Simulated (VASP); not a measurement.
Wanted: the native input for a VASP 6.6.1 run.

| Quantity | Value |
| --- | --- |
| Task | electric field gradients |
| Functional | PBEsol |
| Potentials or basis | VASP PAW PBE potentials, release 64 (Sc_sv, In_d) |
| Cutoff | 520 eV |
| k mesh | 8 × 8 × 8 |
| Occupations | fermi-dirac, width 0.08 eV |
| Spin | no spin polarisation |
| Dipole correction | no |
| Further INCAR settings | ALGO = Normal; EDIFF = 1e-08; NBANDS = 33 |

The structure of ScIn3 lies in POSCAR:

```
ScIn3
1.0
    4.4600000000     -0.0446000000     -0.0446000000
   -0.0446000000      4.4600000000     -0.0446000000
   -0.0446000000     -0.0446000000      4.4600000000
Sc In
1 3
Direct
    0.0000000000      0.0000000000      0.0000000000
    0.0000000000      0.5000000000      0.5000000000
    0.5000000000      0.0000000000      0.5000000000
    0.5000000000      0.5000000000      0.0000000000
```

This cell differs from its parent crystal: equal xy, yz and zx shear strains of -2 %.

These files were run (other wordings do the same):

INCAR

```
SYSTEM = ScIn3
ALGO     = Normal         ! electronic algorithm
EDIFF    = 1E-8           ! SCF threshold, eV
ENCUT    = 520            ! plane-wave cutoff, eV
GGA      = PS             ! functional
ISIF     = 2              ! what is computed and relaxed
ISMEAR   = -1             ! smearing method
LASPH    = .TRUE.         ! aspherical terms in the spheres
LCHARG   = .FALSE.        ! write CHGCAR
LEFG     = .TRUE.       
LREAL    = .FALSE.        ! projectors in reciprocal space
LWAVE    = .FALSE.        ! write WAVECAR
NBANDS   = 33             ! bands
NELM     = 80             ! most SCF steps
PREC     = Accurate       ! precision mode
SIGMA    = 0.08           ! smearing width, eV
```

KPOINTS

```
k-points
0
G
  8 8 8
  0 0 0
```

Potentials or basis: VASP PAW PBE potentials, release 64 (Sc_sv, In_d).

The run is started by

```console
$ cat potpaw_PBE.64/Sc_sv/POTCAR potpaw_PBE.64/In_d/POTCAR > POTCAR
$ mpirun -np 1 vasp_std > vasp.out
```

Results of the run:

| Quantity | Value |
| --- | --- |
| Pressure | -0.2 GPa |
| Band gap on the k mesh | zero (bands 25 and 26 overlap by 3.15 eV) |
| Largest electric field gradient by atom | Sc -6.9; In +95.7 V/Å² |

Caveat: the cell differs from its parent crystal (equal xy, yz and zx shear strains of -2 %); without QUAD_EFG the Cq values of the log hold for a quadrupole moment of 1 mb, not for the nuclei; the PAW data sets were made with another functional, which shifts forces and pressure a little; spin-orbit coupling is left out, which moves the levels of the heavy elements.

Run time: 5.1 min on 1 thread of Intel Xeon 8259CL, on a shared host, peak memory 0.31 GiB.
